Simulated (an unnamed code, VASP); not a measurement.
# Ba2PrNbO6 in two plane-wave programs, part 2 of 2

One calculation is typed for both programs; each brings its own data sets. How far apart do they land? The cell is taken from a series of runs on this material, whose earlier steps may have relaxed, scaled, displaced or heated it; both programs get it as it stands.

VASP 6.6.1 and the unnamed code.

So far: Starting point; the unnamed code: relaxation of cell and atoms, RPBE.

In doubt: a part-filled 4f shell, where there is one, can sit in one of many states (step 2), so energies may not be the lowest and differences between runs may mislead.

## Step 3: VASP: relaxation of cell and atoms, RPBE

Level of this step: RPBE, spin-polarised from a ferromagnetic start; plane waves and PAW (Ba_sv, Pr, Nb_sv, O) (VASP).

The same cell, functional, mesh and smearing now go to VASP, with its own data sets.

Lines of VASP's logs that name or quote its potential files are left out.

File INCAR:

```
SYSTEM = Ba2PrNbO6
PREC = Accurate
ENCUT = 600
EDIFF = 1E-07
NELM = 200
ISMEAR = 0
SIGMA = 0.02
LREAL = .FALSE.
ALGO = Normal
GGA = RP
NBANDS = 58
ISPIN = 2
MAGMOM = 0 0 1.79 0.06 -0.01 -0.01 -0.01 -0.01 -0.01 -0.01
LASPH = .TRUE.
LMAXMIX = 6
AMIX = 0.2
BMIX = 1E-04
AMIX_MAG = 0.8
BMIX_MAG = 1E-04
LORBIT = 11
LWAVE = .FALSE.
LCHARG = .FALSE.
ISIF = 3
IBRION = 2
NSW = 80
EDIFFG = -0.005
GGA_COMPAT = .FALSE.
NELMIN = 4
KPAR = 2
```

File POSCAR:

```
Ba2PrNbO6
1.0
    0.0000000000      4.3781140000      4.3781140000
    4.3781140000      0.0000000000      4.3781140000
    4.3781140000      4.3781140000      0.0000000000
Ba Pr Nb O
2 1 1 6
Direct
    0.2500000000      0.2500000000      0.2500000000
    0.7500000000      0.7500000000      0.7500000000
    0.5000000000      0.5000000000      0.5000000000
    0.0000000000      0.0000000000      1.0000000000
    0.7687249578      0.2312750422      0.2312750422
    0.2312750422      0.7687249578      0.7687249578
    0.2312750422      0.2312750422      0.7687249578
    0.7687249578      0.7687249578      0.2312750422
    0.2312750422      0.7687249578      0.2312750422
    0.7687249578      0.2312750422      0.7687249578
```

File KPOINTS:

```
Automatic mesh
0
Gamma
6 6 6
0 0 0
```

PAW data sets: Ba_sv, Pr, Nb_sv and O (PBE family, release 64).

The run is started by

```bash
> mpirun -np 2 vasp_std
```

Numbers of over 12 decimals in the logs are rounded to 6 here.

The program printed:

```text
[banner, memory and clock lines left out]
running    2 mpi-ranks, on    1 nodes
 distrk:  each k-point on    1 cores,    2 groups
 distr:  one band on    1 cores,    1 groups

 POSCAR found type information on POSCAR BaPrNbO
 POSCAR found :  4 types and      10 ions
|                                                                             |
|               ----> ADVICE to this user running VASP <----                  |
|                                                                             |
|     You enforced a specific xc type in the INCAR file but a different       |
|     [... a line on the potential file left out ...]
|     I HOPE YOU KNOW WHAT YOU ARE DOING!                                     |
|                                                                             |

 LDA part: xc-table for (Slater+PW92), standard interpolation
 POSCAR, INCAR and KPOINTS ok, starting setup
 FFT: planning ... GRIDC
 FFT: planning ... GRID_SOFT
 FFT: planning ... GRID
 WAVECAR not read
 entering main loop
       N       E                     dE             d eps       ncg     rms          rms(c)
DAV:   1     0.785951949086E+03    0.78595E+03   -0.42901E+04  5516   0.239E+03
DAV:   2     0.674364244243E+01   -0.77921E+03   -0.70688E+03  6018   0.515E+02
DAV:   3    -0.861359563052E+02   -0.92880E+02   -0.90931E+02  6252   0.190E+02
DAV:   4    -0.913946494827E+02   -0.52587E+01   -0.51400E+01  7034   0.424E+01
DAV:   5    -0.917478028629E+02   -0.35315E+00   -0.34489E+00  6208   0.770E+00    0.425E+01
DAV:   6    -0.807968065999E+02    0.10951E+02   -0.10478E+02  6032   0.478E+01    0.572E+01
DAV:   7    -0.780032210540E+02    0.27936E+01   -0.47757E+01  6352   0.158E+02    0.488E+01
DAV:   8    -0.760592515282E+02    0.19440E+01   -0.58120E+00  6480   0.957E+00    0.309E+01
DAV:   9    -0.758057205853E+02    0.25353E+00   -0.16684E+01  6280   0.214E+01    0.248E+01
DAV:  10    -0.754090063370E+02    0.39671E+00   -0.12671E+00  6680   0.873E+00    0.204E+01
DAV:  11    -0.754727153418E+02   -0.63709E-01   -0.28250E-01  6784   0.525E+00    0.118E+01
DAV:  12    -0.755368075221E+02   -0.64092E-01   -0.72855E-01  6280   0.546E+00    0.100E+01
DAV:  13    -0.755746646417E+02   -0.37857E-01   -0.98261E-02  6232   0.173E+00    0.471E+00
DAV:  14    -0.755756099120E+02   -0.94527E-03   -0.30113E-02  6856   0.150E+00    0.385E+00
[...]
DAV:  19    -0.755764043579E+02   -0.83341E-04   -0.63822E-04  6768   0.143E-01    0.463E-01
DAV:  20    -0.755764024291E+02    0.19288E-05   -0.10227E-04  7152   0.824E-02    0.338E-01
DAV:  21    -0.755763994464E+02    0.29827E-05   -0.29901E-05  6552   0.255E-02    0.258E-01
DAV:  22    -0.755763950122E+02    0.44341E-05   -0.10460E-04  6400   0.558E-02    0.763E-02
DAV:  23    -0.755763957463E+02   -0.73410E-06   -0.14387E-05  7056   0.221E-02    0.372E-02
DAV:  24    -0.755763955291E+02    0.21726E-06   -0.10776E-06  5688   0.576E-03    0.243E-02
DAV:  25    -0.755763954215E+02    0.10759E-06   -0.28470E-07  4368   0.449E-03    0.174E-02
DAV:  26    -0.755763954319E+02   -0.10436E-07   -0.15932E-07  3352   0.302E-03
   1 F= -.75576395E+02 E0= -.75575218E+02  d E =-.755764E+02  mag=     2.0001
[...]
2 F= -.75581992E+02 E0= -.75580916E+02  d E =-.559673E-02  mag=     2.0000
[...]
3 F= -.75582548E+02 E0= -.75581450E+02  d E =-.615262E-02  mag=     2.0000
[...]
4 F= -.75582809E+02 E0= -.75581733E+02  d E =-.261111E-03  mag=     2.0000
 trial-energy change:   -0.000261  1 .order   -0.000268   -0.001561    0.001025
 step:   0.5720(harm=  0.5756)  dis= 0.00211  next Energy=   -75.583015 (dE=-0.467E-03)
 bond charge predicted
       N       E                     dE             d eps       ncg     rms          rms(c)
DAV:   1    -0.755829736774E+02   -0.16455E-03   -0.69962E-02  4518   0.114E+00    0.964E-02
DAV:   2    -0.755830453772E+02   -0.71700E-04   -0.20688E-03  5760   0.327E-01    0.162E-01
DAV:   3    -0.755830396594E+02    0.57178E-05   -0.10358E-04  6802   0.611E-02    0.117E-01
DAV:   4    -0.755830138262E+02    0.25833E-04   -0.64150E-05  5888   0.388E-02    0.924E-02
DAV:   5    -0.755830087708E+02    0.50554E-05   -0.40701E-05  6852   0.379E-02    0.684E-02
DAV:   6    -0.755830099490E+02   -0.11782E-05   -0.33253E-06  6392   0.108E-02    0.563E-02
DAV:   7    -0.755830115505E+02   -0.16015E-05   -0.29046E-06  6348   0.136E-02    0.389E-02
DAV:   8    -0.755830139314E+02   -0.23809E-05   -0.99149E-07  5690   0.586E-03    0.108E-02
DAV:   9    -0.755830138405E+02    0.90939E-07   -0.42292E-07  4588   0.458E-03
   5 F= -.75583014E+02 E0= -.75581929E+02  d E =-.465784E-03  mag=     2.0000
 curvature:  -0.32 expect dE=-0.245E-06 dE for cont linesearch -0.680E-08
 trial: gam= 0.01026 g(F)=  0.352E-08 g(S)=  0.771E-06 ort =-0.622E-05 (trialstep = 0.877E+00)
 search vector abs. value=  0.836E-06
 reached required accuracy - stopping structural energy minimisation
```

OUTCAR, selected parts (step 3):

```text
ion  position               nearest neighbor table
   1  0.250  0.250  0.250-   5 3.10   8 3.10  10 3.10   6 3.10   8 3.10   9 3.10   6 3.10   7 3.10
                            10 3.10   5 3.10   7 3.10   9 3.10   3 3.79   4 3.79   4 3.79   4 3.79
   2  0.750  0.750  0.750-   6 3.10   8 3.10  10 3.10   5 3.10   8 3.10   9 3.10   5 3.10   7 3.10
                            10 3.10   6 3.10   7 3.10   9 3.10   4 3.79   3 3.79   3 3.79   4 3.79
   3  0.500  0.500  0.500-   5 2.35   6 2.35   7 2.35   8 2.35   9 2.35  10 2.35   1 3.79   1 3.79
                             1 3.79   2 3.79   1 3.79   2 3.79   2 3.79   2 3.79
   4  0.000  0.000  0.000-   5 2.03   6 2.03   7 2.03   8 2.03   9 2.03  10 2.03   2 3.79   2 3.79
                             1 3.79   2 3.79   2 3.79   1 3.79   1 3.79   1 3.79
   5  0.769  0.231  0.231-   4 2.03   3 2.35   1 3.10   2 3.10   2 3.10   1 3.10
   6  0.231  0.769  0.769-   4 2.03   3 2.35   2 3.10   2 3.10   1 3.10   1 3.10
   7  0.231  0.231  0.769-   4 2.03   3 2.35   1 3.10   2 3.10   2 3.10   1 3.10
   8  0.769  0.769  0.231-   4 2.03   3 2.35   2 3.10   2 3.10   1 3.10   1 3.10
   9  0.231  0.769  0.231-   4 2.03   3 2.35   1 3.10   2 3.10   2 3.10   1 3.10
  10  0.769  0.231  0.769-   4 2.03   3 2.35   2 3.10   2 3.10   1 3.10   1 3.10

  LATTYP: Found a face centered cubic cell.
 ALAT       =     8.7562280000

 Subroutine GETGRP returns: Found 48 space group operations
 (whereof 48 operations were pure point group operations)

The static configuration has the point symmetry O_h .

 Found     16 irreducible k-points:

   k-points           NKPTS =     16   k-points in BZ     NKDIM =     16   number of bands    NBANDS=     58

   dimension x,y,z NGX =    50 NGY =   50 NGZ =   50
   dimension x,y,z NGXF=   100 NGYF=  100 NGZF=  100

   ENCUT  =  600.0 eV  44.10 Ry    6.64 a.u.  12.37 12.37 12.37*2*pi/ulx,y,z

   NELECT =      82.0000    total number of electrons

 k-points in reciprocal lattice and weights: Automatic mesh
   0.00000000  0.00000000  0.00000000       0.005
   0.16666667  0.00000000  0.00000000       0.037
   0.33333333  0.00000000  0.00000000       0.037
   0.50000000  0.00000000  0.00000000       0.019
   0.16666667  0.16666667  0.00000000       0.028
   0.33333333  0.16666667  0.00000000       0.111
   0.50000000  0.16666667  0.00000000       0.111
  -0.33333333  0.16666667  0.00000000       0.111
  -0.16666667  0.16666667  0.00000000       0.056
[...]
-0.33333333  0.33333333  0.16666667       0.111
  -0.33333333  0.50000000  0.16666667       0.056

 average (electrostatic) potential at core
       1 -35.0713       2 -35.0713       3 -73.9474       4 -85.3457       5 -70.1375
       6 -70.1375       7 -70.1375       8 -70.1375       9 -70.1375      10 -70.1375

 E-fermi :   5.7649

 spin component 1
 k-point     1 :       0.0000    0.0000    0.0000
  band No.  band energies     occupation
    ...
     36       2.7650      1.00000
     37       2.7650      1.00000
     38       3.1708      1.00000
     39       3.1708      1.00000
     40       3.1708      1.00000
     41       5.7834      0.09490
     42       5.7834      0.09490
     43       5.7835      0.09404
     44       6.1822      0.00000
     45       6.1822      0.00000
    ...

 k-point     2 :       0.1667    0.0000    0.0000
  band No.  band energies     occupation
    ...
     38       3.0507      1.00000
     39       3.0507      1.00000
     40       3.1005      1.00000
     41       5.7092      0.99996
     42       5.7092      0.99996
     43       5.7935      0.02165
     44       6.2737      0.00000
     45       6.4286      0.00000
     46       6.4286      0.00000
     47       6.4944      0.00000
    ...

 k-point     3 :       0.3333    0.0000    0.0000
  band No.  band energies     occupation
    ...
     38       2.8069      1.00000
     39       2.8069      1.00000
     40       2.9222      1.00000
     41       5.6525      1.00000
     42       5.6526      1.00000
     43       5.8128      0.00036
     44       6.3611      0.00000
     45       6.4873      0.00000
     46       6.5106      0.00000
     47       6.5106      0.00000
    ...

 k-point     4 :       0.5000    0.0000    0.0000
  band No.  band energies     occupation
    ...
     38       2.6756      1.00000
     39       2.6756      1.00000
     40       2.7667      1.00000
     41       5.6363      1.00000
     42       5.6363      1.00000
     43       5.8220      0.00003
     44       6.3757      0.00000
     45       6.4834      0.00000
     46       6.4968      0.00000
     47       6.4968      0.00000
    ...

 k-point     5 :       0.1667    0.1667    0.0000
  band No.  band energies     occupation
    ...
     38       2.9840      1.00000
     39       2.9840      1.00000
     40       3.1544      1.00000
     41       5.7201      0.99923
     42       5.7201      0.99923
     43       5.7844      0.08382
     44       6.1834      0.00000
     45       6.4958      0.00000
     46       6.5001      0.00000
     47       6.5001      0.00000
    ...

 k-point     6 :       0.3333    0.1667    0.0000
  band No.  band energies     occupation
    ...
     38       2.7539      1.00000
     39       2.7838      1.00000
     40       3.0640      1.00000
     41       5.6835      1.00000
     42       5.6974      1.00000
     43       5.7960      0.01400
     44       6.3180      0.00000
     45       6.4919      0.00000
     46       6.5149      0.00000
     47       6.5656      0.00000
    ...

  Total       -0.0072976     -0.0072976     -0.0072976      0.0000000      0.0000000     -0.0000000
  in kB       -0.0703155     -0.0703155     -0.0703155      0.0000000      0.0000000     -0.0000000
  external PRESSURE =      -0.0703155 kB  Pullay stress =       0.0000000 kB

  energy-cutoff  :      600.00
  volume of cell :      166.28
      direct lattice vectors                 reciprocal lattice vectors
     0.000000000  4.364524702  4.364524702    -0.114560011  0.114560011  0.114560011
     4.364524702  0.000000000  4.364524702     0.114560011 -0.114560011  0.114560011
     4.364524702  4.364524702  0.000000000     0.114560011  0.114560011 -0.114560011

 POSITION                                       TOTAL-FORCE (eV/Angst)
 -----------------------------------------------------------------------------------
      2.18226      2.18226      2.18226        -0.000000     -0.000000      0.000000
      6.54679      6.54679      6.54679         0.000000      0.000000     -0.000000
      4.36452      4.36452      4.36452         0.000000      0.000000      0.000000
      0.00000      0.00000      0.00000         0.000000      0.000000      0.000000
      2.02541      4.36452      4.36452         0.000110      0.000000      0.000000
      6.70364      4.36452      4.36452        -0.000110      0.000000     -0.000000
      4.36452      4.36452      2.02541         0.000000      0.000000      0.000110
      4.36452      4.36452      6.70364         0.000000      0.000000     -0.000110
      4.36452      2.02541      4.36452         0.000000      0.000110      0.000000
      4.36452      6.70364      4.36452         0.000000     -0.000110     -0.000000
 -----------------------------------------------------------------------------------
    total drift:                                0.000000      0.000000     -0.000000

  FREE ENERGIE OF THE ION-ELECTRON SYSTEM (eV)
  ---------------------------------------------------
  free  energy   TOTEN  =       -75.5830138405 eV

  energy  without entropy=      -75.5808438677  energy(sigma->0) =      -75.58192885

 reached required accuracy - stopping structural energy minimisation

 total charge
# of ion       s       p       d       f       tot
--------------------------------------------------
    1        1.998   5.640   0.211   0.000   7.849
    2        1.998   5.640   0.211   0.000   7.849
    3        1.970   5.440   0.485   2.130  10.026
    4        2.205   6.135   1.983   0.000  10.322
    5        1.566   3.451   0.000   0.000   5.017
    6        1.566   3.451   0.000   0.000   5.017
    7        1.566   3.451   0.000   0.000   5.017
    8        1.566   3.451   0.000   0.000   5.017
    9        1.566   3.451   0.000   0.000   5.017
   10        1.566   3.451   0.000   0.000   5.017
--------------------------------------------------
tot         17.567  43.559   2.891   2.130  66.146

 magnetization (x)
# of ion       s       p       d       f       tot
--------------------------------------------------
    1        0.000   0.000   0.003   0.000   0.003
    2        0.000   0.000   0.003   0.000   0.003
    3       -0.018  -0.043   0.018   1.857   1.813
    4        0.000  -0.000   0.081   0.000   0.081
    5       -0.001  -0.014   0.000   0.000  -0.015
    6       -0.001  -0.014   0.000   0.000  -0.015
    7       -0.001  -0.014   0.000   0.000  -0.015
    8       -0.001  -0.014   0.000   0.000  -0.015
    9       -0.001  -0.014   0.000   0.000  -0.015
   10       -0.001  -0.014   0.000   0.000  -0.015
--------------------------------------------------
tot         -0.022  -0.128   0.104   1.857   1.811

[... 6 further parts left out ...]
```

CONTCAR:

```
Ba2PrNbO6
   1.00000000000000
     0.0000000000000000    4.3645247018831039    4.3645247018831039
     4.3645247018831039    0.0000000000000000    4.3645247018831039
     4.3645247018831039    4.3645247018831039    0.0000000000000000
  Ba              Pr              Nb              O
     2     1     1     6
Direct
     0.2500000000000000    0.2500000000000000    0.2500000000000000
     0.7500000000000000    0.7500000000000000    0.7500000000000000
     0.5000000000000000    0.5000000000000000    0.5000000000000000
     0.0000000000000000    0.0000000000000000    0.0000000000000000
     0.7679686179628823    0.2320313820371176    0.2320313820371176
     0.2320313820371176    0.7679686179628823    0.7679686179628823
     0.2320313820371176    0.2320313820371176    0.7679686179628823
     0.7679686179628823    0.7679686179628823    0.2320313820371176
     0.2320313820371176    0.7679686179628823    0.2320313820371176
     0.7679686179628823    0.2320313820371176    0.7679686179628823
```

The cell holds one magnetic atom, so no antiferromagnetic order fits into it. Without U or exact exchange, f electrons of an open shell come out too delocalised. Harder data sets than Ba_sv exist (the GW ones), and pressures, volumes and forces can shift noticeably with them. Oxides and halides of Pr are often magnetic insulators, and a metal at this level, without U or exact exchange, may be an artefact.

## Step 4: Side by side

Known differences besides the potentials themselves: VASP starts from the moments at which the unnamed code ended; the cutoff is 420 eV in the unnamed code and 600 eV in VASP; the unnamed code makes its cores anew for this functional, VASP keeps those of its PBE data sets; the unnamed code adds a Pulay correction to the stress that steers its cell, VASP none; site moments are counted in spheres of each program's own size. Total energies have different zeros and are not compared.

Both answers:

```
                                         quantity  unnamed   VASP  difference
                                      volume (Å³)  165.73  166.28     -0.33 %
edge a after relaxation, in the typed setting (Å)   6.166   6.172     -0.11 %
                                total moment (μB)    2.00    2.00        0.00
                               moment on Pr3 (μB)    1.79    1.81       -0.02
                               moment on Nb4 (μB)    0.06    0.08       -0.02
```

## Step 5: Outcome

```yaml
difference_in_volume_relaxation_of_cell_and_atoms_rpbe: -0.33 %
```

What this shows: The difference in volume is -0.33 % (relaxation of cell and atoms, RPBE), within the 1.2 % picked in this series as the mark of a large difference, as far as the stopping tolerances let one tell. How closely two codes agree says nothing of how well the functional describes the real material.

[Lines on the potential files, build, host, timing and source positions are cut from VASP's logs without a mark.]

[Logs are printed without paths, hosts, clocks, repeated set-up lines and the standing remarks that a program may print on its own settings, such as how far it seeks lower states.]

[Hosts, paths, dates, database ids (printed as entryN), source tags and the programs' standing remarks are cut or masked in the printed files.]

[VASP runs that did not converge can be left out without a line of their own.]
